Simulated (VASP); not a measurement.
# Na2S: Na into a neighbouring Na vacancy, part 5 of 5

How hard is this move in Na2S: Na into a neighbouring Na vacancy? Both ends are relaxed first, then a band of images between them. The start is a cell from a database of measured crystal structures.

VASP 6.6.1; PBEsol; plane waves and PAW (S, Na).

So far. Step 3 (Relax the start): The run ended after 12 ionic steps, 0.516 eV below its first step, once the forces on the free atoms met EDIFFG = -0.05. Step 4 (Relax the end): The run ended after 11 ionic steps, 0.541 eV below its first step, once the forces on the free atoms met EDIFFG = -0.05.

The database entry behind the starting cell differs from later determinations by our own check (about 0.15 % long), so it need not match the best structure at ambient conditions.

## 5. Nudged elastic band (continued)

Parts of OUTCAR (step 5):

```text
NELECT = 96

 ion  position               nearest neighbor table
   1  1.000  1.000  0.001-  23 2.79  24 2.80  26 2.81  17 2.81  21 2.81  20 2.81  30 2.91  27 2.91

  tangential force (eV/A)        -0.312043
  left and right image   0.735664  0.735150 A

  tangential force (eV/A)        -0.306202
  left and right image   0.741883  0.741152 A

 E-fermi :   0.8084

 k-point     1 :       0.0000    0.0000    0.0000
  band No.  band energies     occupation
    ...
     44       0.3266      2.00000
     45       0.3532      2.00000
     46       0.4485      2.00000
     47       0.4751      2.00000
     48       0.5569      2.00000
     49       2.8376      0.00000
     50       4.1128      0.00000
     51       4.4645      0.00000
     52       4.5522      0.00000
     53       4.5608      0.00000
    ...

 POSITION                                       TOTAL-FORCE (eV/Angst)
 -----------------------------------------------------------------------------------
      6.47421      6.47276     12.97487         0.007758      0.006910      0.011235
      9.68886      9.68918     13.01535         0.015838      0.013632      0.043139
     12.99135     12.98793     12.94935        -0.009033     -0.005663      0.019951
      3.25536      6.49552      9.68686         0.006178     -0.017400      0.008095
      6.61371      9.59164      9.70875        -0.012751      0.025178      0.002275
      9.68808      6.45509      3.27476         0.009576     -0.009837      0.015734
      6.49761      3.25348      9.68813        -0.016471      0.005071      0.006479
      9.59207      6.61391      9.70991         0.023920     -0.014520      0.000812
      6.45827      9.68464      3.27497        -0.011193      0.009062      0.013846
     12.86156     12.85886      6.56066        -0.015720     -0.014646      0.011173
      6.54417      6.54330      6.49915         0.005408      0.004463      0.009032
      9.72837      9.72472      6.43716        -0.000615      0.002780     -0.006011
      8.09643      8.09278      4.86527        -0.001955      0.000036     -0.004043
     11.33264     11.32985      4.86309         0.005067      0.006893      0.002585
      8.13504      4.91645      8.07201        -0.029440      0.013835      0.036831
     11.31093      8.05087      8.07038        -0.000852      0.018604      0.017375
     14.54262     11.32456      8.11372        -0.009426     -0.002533      0.012650
      4.91655      8.13502      8.07139         0.014837     -0.030599      0.037031
      8.05473     11.30778      8.07043         0.016247      0.000280      0.016111
     11.32745     14.54074      8.11289        -0.002158     -0.010566      0.012677
      8.09232      8.09305     11.38675         0.009089      0.006892     -0.022205
     11.29651     11.29463     11.52680         0.002540      0.002319      0.002840
     14.62836     14.62675     11.26501         0.002054      0.001759      0.003438
      1.61955      1.61864      1.62028         0.005449      0.004620      0.034076
[...]
-----------------------------------------------------------------------------------
    total drift:                                0.013260      0.009675      0.008906

  FREE ENERGIE OF THE ION-ELECTRON SYSTEM (eV)
  ---------------------------------------------------
  free  energy   TOTEN  =      -120.1709262856 eV

  energy  without entropy=     -120.1709262856  energy(sigma->0) =     -120.17092629

  tangential force (eV/A)        -0.301437
  left and right image   0.746404  0.744941 A

[... 6 parts as in an earlier step ...]

[... 5 further parts left out ...]
```

Images along the path:

```
image  path (A)  energy (eV)    Na25: x, y, z (Å)
    0     0.000       0.0000  4.849, 4.846, 1.858
    1     0.746       0.1485  4.843, 4.844, 2.523
    2     1.491       0.2923  4.858, 4.859, 3.233
    3     2.236       0.1492  4.870, 4.870, 3.943
    4     2.983       0.0002  4.867, 4.867, 4.605
```

Numbers from this step:

| Quantity | Value |
| --- | --- |
| electronic cycles | 95 |
| path length (all atoms, rigid shifts included) | 2.983 Å |
| barrier | 0.2923 eV |
| barrier in the reverse direction | 0.2920 eV |
| barrier from a spline through the images | 0.2923 eV |
| reaction energy | 2.30e-4 eV |

What the program prints for this run, and its count of cycles, belong to image 1; the force that counts for the threshold is the band's, across the path.

## 6. What came out

```json
{
  "hop": "Na into a neighbouring Na vacancy",
  "barrier": "0.292 eV",
  "barrier in the reverse direction": "0.292 eV",
  "barrier from a spline through the images": "0.292 eV",
  "reaction energy": "2.3e-4 eV",
  "path length (all atoms, rigid shifts included)": "2.98 Å"
}
```

**Reading.** The barrier is 0.29 eV forwards and 0.29 eV backwards. With an attempt frequency of 10¹³ per second, taken as a typical value, this barrier gives about 10^8 hops a second at 300 K. Both ends are alike and an image sits at the midpoint, which is the saddle if the path is symmetric. The band met its force threshold after 10 steps. Cell and mesh are small and were not tested. The band started on a straight line, so other routes may lie lower.

Wall times in the study that this comes from, which may hold more runs than are used here (VASP, PBEsol), all on 6 MPI ranks of Intel Xeon 6975P-C (Granite Rapids), shared host:

| run | formula | atoms | charge | k-mesh | cutoff | runs | wall time |
| --- | --- | --- | --- | --- | --- | --- | --- |
| cell relaxation | Na2S | 3 | 0 | 5×5×5 | 350 eV | 1 | 4.4 s |
| relaxation of atoms | Na23S12 | 35 | -1 | 2×2×1 | 280 eV | 2 | 81 to 99 s each |
| nudged elastic band | Na23S12 | 35 | -1 | 2×2×1 | 280 eV | 1 | 3.4 min |

[Lines on the potential files, build, host, timing and source positions are cut from VASP's logs without a mark.]

[Logs are printed without paths, hosts, clocks, repeated set-up lines and the standing remarks that a program may print on its own settings, such as how far it seeks lower states.]

[Hosts, paths, dates, database ids (printed as entryN), source tags and the programs' standing remarks are cut or masked in the printed files.]

[Runs that stopped without an error message from VASP are left out.]
